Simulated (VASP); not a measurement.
# TaBeB (P-6m2) in VASP: further runs

The runs below take TaBeB through single point, relaxation of cell and atoms, with r2SCAN.

Program: VASP 6.6.1. These are calculated values, not measurements. Logs are shortened: lines on timing, memory, paths and dates and some standing lists are left out, and cuts for length are marked.

### Step 1. The cell of the first run

It takes space group P-6m2 (No. 187, hexagonal). The conventional cell has a = 3.246 Å, b = 3.246 Å, c = 3.342 Å, α = 90.00°, β = 90.00°, γ = 120.00°. Ta (site symmetry -6m2) has 6 Be at 2.51 Å and 6 B at 2.51 Å and 8 Ta at 3.25 to 3.34 Å within 3.4 Å. Within 2.6 Å of Be (site symmetry -6m2) lie 3 B at 1.87 Å and 6 Ta at 2.51 Å. B (site symmetry -6m2) has 3 Be at 1.87 Å and 6 Ta at 2.51 Å within 2.6 Å.

### Step 2. Single point, r2SCAN (strain along c alone, the other axes held: +3.0 %)

File POSCAR:

```
TaBeB
1.0
    3.2464059104      0.0000000000      0.0000000000
   -1.6232029552      2.8114699894      0.0000000000
    0.0000000000      0.0000000000      3.3416519774
Ta Be B
1 1 1
Direct
    0.3333333333      0.6666666667      0.0000000000
    0.6666666667      0.3333333333      0.5000000000
    0.0000000000      0.0000000000      0.5000000000
```

File INCAR.step1:

```
ALGO = Normal
EDIFF = 1E-4
ENCUT = 520
GGA = PE
ISMEAR = 0
LASPH = True
LCHARG = False
LREAL = False
LWAVE = True
NBANDS = 15
NELM = 60
PREC = Accurate
SIGMA = 0.1
```

File INCAR.step2:

```
ALGO = Normal
EDIFF = 1E-6
ENCUT = 520
ISIF = 2
ISMEAR = 0
ISTART = 1
LASPH = True
LCHARG = False
LMIXTAU = True
LREAL = False
LWAVE = False
METAGGA = R2SCAN
NBANDS = 15
NELM = 60
PREC = Accurate
SIGMA = 0.1
```

File KPOINTS:

```
k-points
0
Gamma
  15 15 14
```

Potentials or basis: VASP PAW PBE potentials, release 64 (Ta_pv, Be, B).

Started as:

```
> cat potpaw_PBE.64/Ta_pv/POTCAR potpaw_PBE.64/Be/POTCAR potpaw_PBE.64/B/POTCAR > POTCAR
> cp INCAR.step1 INCAR
> mpirun -np 1 vasp_std > vasp.out
> cp INCAR.step2 INCAR
> mpirun -np 1 vasp_std > vasp.out
```

OUTCAR:

```text
EDIFF = 1E-6
   ENCUT = 520
   ISIF = 2
   ISMEAR = 0
   ISTART = 1
   LASPH = True
   LREAL = False
   METAGGA = R2SCAN
   NELM = 60
   PREC = Accurate

 ion  position               nearest neighbor table
   1  0.333  0.667  0.000-   2 2.51   2 2.51   2 2.51   2 2.51   3 2.51   3 2.51   3 2.51   3 2.51
                             3 2.51   3 2.51   2 2.51   2 2.51
   2  0.667  0.333  0.500-   3 1.87   3 1.87   3 1.87   1 2.51   1 2.51   1 2.51   1 2.51   1 2.51
                             1 2.51
   3  0.000  0.000  0.500-   2 1.87   2 1.87   2 1.87   1 2.51   1 2.51   1 2.51   1 2.51   1 2.51
                             1 2.51

  LATTYP: Found a hexagonal cell.
 ALAT       =     3.2464059104
 C/A-ratio  =     1.0293389273

  Lattice vectors:

 A1 = (   3.2464059104,   0.0000000000,   0.0000000000)
 A2 = (  -1.6232029552,   2.8114699894,   0.0000000000)
 A3 = (   0.0000000000,   0.0000000000,   3.3416519774)

Analysis of symmetry for initial positions (statically):
=====================================================================
 Subroutine PRICEL returns:
 Original cell was already a primitive cell.

 Routine SETGRP: Setting up the symmetry group for a
 hexagonal supercell.

 Subroutine GETGRP returns: Found 12 space group operations
 (whereof 12 operations were pure point group operations)
 out of a pool of 24 trial point group operations.

The static configuration has the point symmetry D_3h.

Analysis of symmetry for dynamics (positions and initial velocities):
=====================================================================
 Subroutine PRICEL returns:
 Original cell was already a primitive cell.

 Routine SETGRP: Setting up the symmetry group for a
 hexagonal supercell.

 Subroutine GETGRP returns: Found 12 space group operations
 (whereof 12 operations were pure point group operations)
 out of a pool of 24 trial point group operations.

The dynamic configuration has the point symmetry D_3h.

 Subroutine INISYM returns: Found 12 space group operations
 (whereof 12 operations are pure point group operations),
 and found     1 'primitive' translations

----------------------------------------------------------------------------------------

                                     Primitive cell

  volume of cell :      30.4998

  direct lattice vectors                    reciprocal lattice vectors
     3.246405910  0.000000000  0.000000000     0.308032953  0.177842908  0.000000000
    -1.623202955  2.811469989  0.000000000     0.000000000  0.355685817  0.000000000
     0.000000000  0.000000000  3.341651977     0.000000000  0.000000000  0.299253186

  length of vectors
     3.246405910  3.246405910  3.341651977     0.355685817  0.355685817  0.299253186

  position of ions in fractional coordinates (direct lattice)
     0.333333333  0.666666667  0.000000000
     0.666666667  0.333333333  0.500000000
     0.000000000  0.000000000  0.500000000

  ion indices of the primitive-cell ions
   primitive index   ion index
                 1           1
                 2           2
                 3           3

----------------------------------------------------------------------------------------

 KPOINTS: k-points

Automatic generation of k-mesh.
 Grid dimensions read from file:
 generate k-points for:   15   15   14

 Generating k-lattice:

  Cartesian coordinates                     Fractional coordinates (reciprocal lattice)
     0.020535530  0.011856194  0.000000000     0.066666667 -0.000000000  0.000000000
     0.000000000  0.023712388  0.000000000     0.000000000  0.066666667  0.000000000
     0.000000000  0.000000000  0.021375228     0.000000000  0.000000000  0.071428571

  Length of vectors
     0.023712388  0.023712388  0.021375228

  Shift w.r.t. Gamma in fractional coordinates (k-lattice)
     0.000000000  0.000000000  0.000000000

 Subroutine IBZKPT returns following result:
 ===========================================

 Found    216 irreducible k-points:

 Following reciprocal coordinates:
            Coordinates               Weight
  0.000000  0.000000  0.000000      1.000000
  0.066667  0.000000  0.000000      6.000000
  0.133333  0.000000  0.000000      6.000000
  0.200000  0.000000  0.000000      6.000000
  0.266667  0.000000  0.000000      6.000000
  0.333333  0.000000  0.000000      6.000000
[... 16 lines left out ...]
  0.333333  0.200000  0.000000     12.000000
  0.400000  0.200000  0.000000      6.000000
 [... further k-points ...]
   k-points           NKPTS =    216   k-points in BZ     NKDIM =    216   number of bands    NBANDS=     15
   number of dos      NEDOS =    301   number of ions     NIONS =      3
   total plane-waves  NPLWV =  16128
   dimension x,y,z NGX =    24 NGY =   24 NGZ =   28
   dimension x,y,z NGXF=    48 NGYF=   48 NGZF=   56
   ions per type =               1   1   1
   NGX,Y,Z   is equivalent  to a cutoff of  12.29, 12.29, 13.93 a.u.
   NGXF,Y,Z  is equivalent  to a cutoff of  24.58, 24.58, 27.86 a.u.
 SYSTEM =  unknown system
   PREC   = accura    normal or accurate (medium, high low for compatibility)
   ISTART =      1    job   : 0-new  1-cont  2-samecut
   ICHARG =      0    charge: 1-file 2-atom 10-const
   ISPIN  =      1    spin polarized calculation?
   LNONCOLLINEAR =      F non collinear calculations
   LSORBIT =      F    spin-orbit coupling
   LASPH  =      T    aspherical Exc in radial PAW
   ENCUT  =  520.0 eV  38.22 Ry    6.18 a.u.   6.04  6.04  6.21*2*pi/ulx,y,z
   NELM   =     60;   NELMIN=  2; NELMDL=  0     # of ELM steps
   EDIFF  = 0.1E-05   stopping-criterion for ELM
   LREAL  =      F    real-space projection
   EDIFFG = 0.1E-04   stopping-criterion for IOM
   NSW    =      0    number of steps for IOM
   IBRION =     -1    ionic relax: 0-MD 1-quasi-New 2-CG
   NFREE  =      0    steps in history (QN), initial steepest desc. (CG)
   ISIF   =      2    stress and relaxation
   ISYM   =      2    0-nonsym 1-usesym 2-fastsym
   POTIM  = 0.5000    time-step for ionic-motion
   TEBEG  =    0.0;   TEEND  =   0.0 temperature during run
   PSTRESS=    0.0 pullay stress
   NELECT =      16.0000    total number of electrons
   NUPDOWN=      -1.0000    fix difference up-down
   EMIN   =  10.00;   EMAX   =-10.00  energy-range for DOS
   EFERMI =   0.00;   METHOD = LEGACY
   ISMEAR =     0;   SIGMA  =   0.10  broadening in eV -4-tet -1-fermi 0-gaus
   EFERMI_NEDOS =   21; number of points for ismear=-14 and -15
   IALGO  =     38    algorithm
   IMIX   =      4    mixing-type and parameters
     AMIX     =   0.40;   BMIX     =  1.00
     AMIX_MAG =   1.60;   BMIX_MAG =  1.00
  volume/ion in A,a.u.               =      10.17        68.61
  Fermi-wavevector in a.u.,A,eV,Ry     =   1.320330  2.495061 23.718628  1.743270
  Thomas-Fermi vector in A             =   2.450163
   LORBIT       =      0    0 simple, 1 ext, 2 COOP (PROOUT), +10 PAW based schemes
   METAGGA = R2SCAN    functional components
   LHFCALC =     F    Hartree Fock is set to
   AEXX    =    0.0000 exact exchange contribution
   IVDW    =     0    specifies the selected vdW correction
   LEPSILON=     F    determine dielectric tensor
   LRPA    =     F    only Hartree local field effects (RPA)
 non-spin polarized calculation
 Gauss-broadening in eV      SIGMA  =   0.10
  energy-cutoff  :      520.00
  volume of cell :       30.50
 maximum number of plane-waves:       846
   NGX = 13   NGY = 13   NGZ = 13

 number of electron      16.0000001 magnetization

 Free energy of the ion-electron system (eV)
  ---------------------------------------------------
  ext. energy  EPLUGINS =         0.00000000
  ---------------------------------------------------
  free energy    TOTEN  =       -62.37688493 eV

  energy without entropy =      -62.37569565  energy(sigma->0) =      -62.37629029

 E-fermi :   6.9253     XC(G=0): -13.4124

 val. band max:        6.9142311755   @ k =   0.3333   0.2000   0.0000
 cond. band min:       6.9331817020   @ k =   0.0667   0.0000   0.2857
 fundamental gap:      0.0189505265
 Fermi energy:         6.9253446939

 k-point     1 :       0.0000    0.0000    0.0000
  band No.  band energies     occupation
      1     -28.9300      2.00000
      2     -28.7273      2.00000
      3     -28.7273      2.00000
      4      -5.5988      2.00000
      5       3.8861      2.00000
      6       4.3879      2.00000
      7       4.3879      2.00000
      8       6.0462      2.00000
      9       9.5891      0.00000
     10       9.5891      0.00000
     11      11.9642      0.00000
     12      11.9642      0.00000
     13      13.1920      0.00000
     14      14.2801      0.00000
     15      14.2801      0.00000

 k-point     2 :       0.0667    0.0000    0.0000
  band No.  band energies     occupation
      1     -28.9274      2.00000
      2     -28.7448      2.00000
      3     -28.7315      2.00000
      4      -5.5070      2.00000
      5       3.9448      2.00000
      6       4.1877      2.00000
      7       4.4368      2.00000
      8       5.8543      2.00000
      9       9.5458      0.00000
     10       9.8583      0.00000
     11      11.4835      0.00000
     12      11.6357      0.00000
     13      13.3533      0.00000
     14      14.8074      0.00000
     15      14.8115      0.00000

 k-point     3 :       0.1333    0.0000    0.0000
  band No.  band energies     occupation
      1     -28.9201      2.00000
      2     -28.7940      2.00000
      3     -28.7431      2.00000
      4      -5.2378      2.00000
      5       3.6447      2.00000
      6       4.1139      2.00000
      7       4.5695      2.00000
      8       5.4193      2.00000
      9       9.4263      0.00000
     10      10.4922      0.00000
     11      10.6087      0.00000
     12      11.0841      0.00000
     13      13.8400      0.00000
     14      15.7823      0.00000
     15      15.9592      0.00000

 k-point     4 :       0.2000    0.0000    0.0000
  band No.  band energies     occupation
      1     -28.9094      2.00000
      2     -28.8656      2.00000
      3     -28.7601      2.00000
      4      -4.8093      2.00000
      5       2.9224      2.00000
      6       4.2948      2.00000
      7       4.7477      2.00000
      8       4.9360      2.00000
      9       9.2575      0.00000
     10       9.8896      0.00000
     11      10.6583      0.00000
     12      11.1775      0.00000
     13      14.3582      0.00000
     14      16.4388      0.00000
     15      16.8851      0.00000
[... 307 lines left out ...]
 k-point    22 :       0.2667    0.2000    0.0000
  band No.  band energies     occupation
      1     -29.0426      2.00000
      2     -28.8735      2.00000
      3     -28.8731      2.00000
      4      -2.7488      2.00000
      5       0.9361      2.00000
      6       2.6060      2.00000
      7       4.2389      2.00000
      8       6.6023      2.00000
      9       7.2025      0.00009
     10       8.7706      0.00000
     11      11.2939      0.00000
     12      14.1128      0.00000
     13      15.3555      0.00000
     14      16.6460      0.00000
     15      17.8551      0.00000

 k-point    23 :       0.3333    0.2000    0.0000
  band No.  band energies     occupation
      1     -29.0651      2.00000
      2     -28.8980      2.00000
      3     -28.8676      2.00000
      4      -2.0893      2.00000
      5       0.3198      2.00000
      6       2.2823      2.00000
      7       4.2341      2.00000
      8       6.7946      1.93559
      9       6.9142      1.12489
     10       9.0976      0.00000
     11      10.9565      0.00000
     12      14.2853      0.00000
     13      15.8734      0.00000
     14      17.6126      0.00000
     15      17.7979      0.00000

 k-point    24 :       0.4000    0.2000    0.0000
  band No.  band energies     occupation
      1     -29.0727      2.00000
      2     -28.9071      2.00000
      3     -28.8655      2.00000
      4      -1.7387      2.00000
      5      -0.0220      2.00000
      6       2.1765      2.00000
      7       4.2419      2.00000
      8       6.6449      1.99993
      9       6.9844      0.40362
     10       9.5160      0.00000
     11      10.5224      0.00000
     12      14.3112      0.00000
     13      16.3138      0.00000
     14      17.5623      0.00000
     15      17.9171      0.00000

 [... further k-points ...]

------------------------ aborting loop because EDIFF is reached ----------------------------------------

  FORCE on cell =-STRESS in cart. coord.  units (eV):
  Direction    XX          YY          ZZ          XY          YZ          ZX
  --------------------------------------------------------------------------------------
  -------------------------------------------------------------------------------------
  Total       -0.5056865     -0.5056865     -2.5965345      0.0000000      0.0000000     -0.0000000
  in kB      -26.5640609    -26.5640609   -136.3977473      0.0000000      0.0000000     -0.0000000
  external PRESSURE =     -63.1752897 kB  Pullay stress =       0.0000000 kB

 VOLUME and BASIS-vectors are now :
 -----------------------------------------------------------------------------
  energy-cutoff  :      520.00
  volume of cell :       30.50
      direct lattice vectors                 reciprocal lattice vectors
     3.246405910  0.000000000  0.000000000     0.308032953  0.177842908  0.000000000
    -1.623202955  2.811469989  0.000000000     0.000000000  0.355685817  0.000000000
     0.000000000  0.000000000  3.341651977     0.000000000  0.000000000  0.299253186

 POSITION                                       TOTAL-FORCE (eV/Angst)
 -----------------------------------------------------------------------------------
     -0.00000      1.87431      0.00000        -0.000000      0.000000      0.000000
      1.62320      0.93716      1.67083         0.000000     -0.000000      0.000000
      0.00000      0.00000      1.67083         0.000000      0.000000      0.000000
 -----------------------------------------------------------------------------------
    total drift:                               -0.000000      0.000000     -0.000000

  FREE ENERGIE OF THE ION-ELECTRON SYSTEM (eV)
  ---------------------------------------------------
  free  energy   TOTEN  =       -62.3768849304 eV

  energy  without entropy=      -62.3756956549  energy(sigma->0) =      -62.37629029
```

Wall time 3.4 min (1 thread of Intel Xeon Platinum 8259CL at 2.50GHz (Skylake/Cascade Lake), shared host); peak memory 0.24 GiB.

Results:

```
Free energy            : -62.3769 eV
Pressure               : -6.3 GPa
Band gap on the k mesh : zero (bands 8 and 9 overlap by 0.58 eV)
```

Levels at points of the mesh, in eV from the Fermi level:
```tsv
k point	band 5	band 6	band 7	band 8	band 9	band 10	band 11	band 12
(0.00, 0.00, 0.00)	-3.04	-2.54	-2.54	-0.88	2.66	2.66	5.04	5.04
(0.00, 0.00, 0.50)	-8.16	-0.73	-0.73	0.09	0.09	1.28	1.28	2.83
```

Caveat: the cell differs from its parent crystal (strain along c alone, the other axes held: +3.0 %); the cell stands under tension; the PAW data sets were made with another functional, which shifts forces and pressure a little; spin-orbit coupling is left out, which moves the levels of the heavy elements.

### Step 3. Single point, r2SCAN (strain along c alone, the other axes held: +4.5 %)

POSCAR: that of step 2 with these lines changed.

```diff
@@ -4,3 +4,3 @@
    -1.6232029552      2.8114699894      0.0000000000
-    0.0000000000      0.0000000000      3.3416519774
+    0.0000000000      0.0000000000      3.3903168120
 Ta Be B
```

File INCAR.step1:

```
PREC = Accurate ; ENCUT = 520
ISMEAR = 0 ; SIGMA = 0.1
LREAL = F ; LASPH = T
NELM = 100 ; NBANDS = 15
GGA = PE ; ALGO = Normal
EDIFF = 1E-4 ; LWAVE = T
LCHARG = F
```

File INCAR.step2:

```
PREC = Accurate ; ENCUT = 520
EDIFF = 1E-7 ; ISMEAR = 0
SIGMA = 0.1 ; LREAL = F
LASPH = T ; NELM = 100
ALGO = Normal ; ISIF = 2
LWAVE = F ; LCHARG = F
METAGGA = R2SCAN ; LMIXTAU = T
NBANDS = 15 ; ISTART = 1
```

File KPOINTS:

```
Automatic mesh
0
Gamma
  15 15 14
```

Potentials or basis: VASP PAW PBE potentials, release 64 (Ta_pv, Be, B).

Started as:

```
> cat potpaw_PBE.64/Ta_pv/POTCAR potpaw_PBE.64/Be/POTCAR potpaw_PBE.64/B/POTCAR > POTCAR
> cp INCAR.step1 INCAR
> mpirun -np 1 vasp_std > vasp.out
> cp INCAR.step2 INCAR
> mpirun -np 1 vasp_std > vasp.out
```

Wall time 3.7 min (1 thread of Intel Xeon Platinum 8259CL at 2.50GHz (Skylake/Cascade Lake), shared host); peak memory 0.24 GiB.

It converged, with:

| Property | Result |
| --- | --- |
| Free energy | -62.3301 eV |
| Pressure | -9.4 GPa |
| Band gap on the k mesh | zero (bands 8 and 9 overlap by 0.48 eV) |

Stress tensor (GPa, compression positive):
```
 -3.98   0.00   0.00
  0.00  -3.98   0.00
  0.00   0.00 -20.13
```

Levels at points of the mesh, in eV from the Fermi level:
| k point | band 6 | band 7 | band 8 | band 9 | band 10 | band 11 |
| --- | --- | --- | --- | --- | --- | --- |
| (0.00, 0.00, 0.00) | -2.43 | -2.43 | -1.07 | 2.57 | 2.57 | 4.90 |
| (0.00, 0.00, 0.50) | -0.64 | -0.64 | 0.07 | 0.07 | 1.31 | 1.31 |

Caveat: the cell differs from its parent crystal (strain along c alone, the other axes held: +4.5 %); the cell stands under tension; the PAW data sets were made with another functional, which shifts forces and pressure a little; spin-orbit coupling is left out, which moves the levels of the heavy elements.

(Continued in part 2 of 2.)
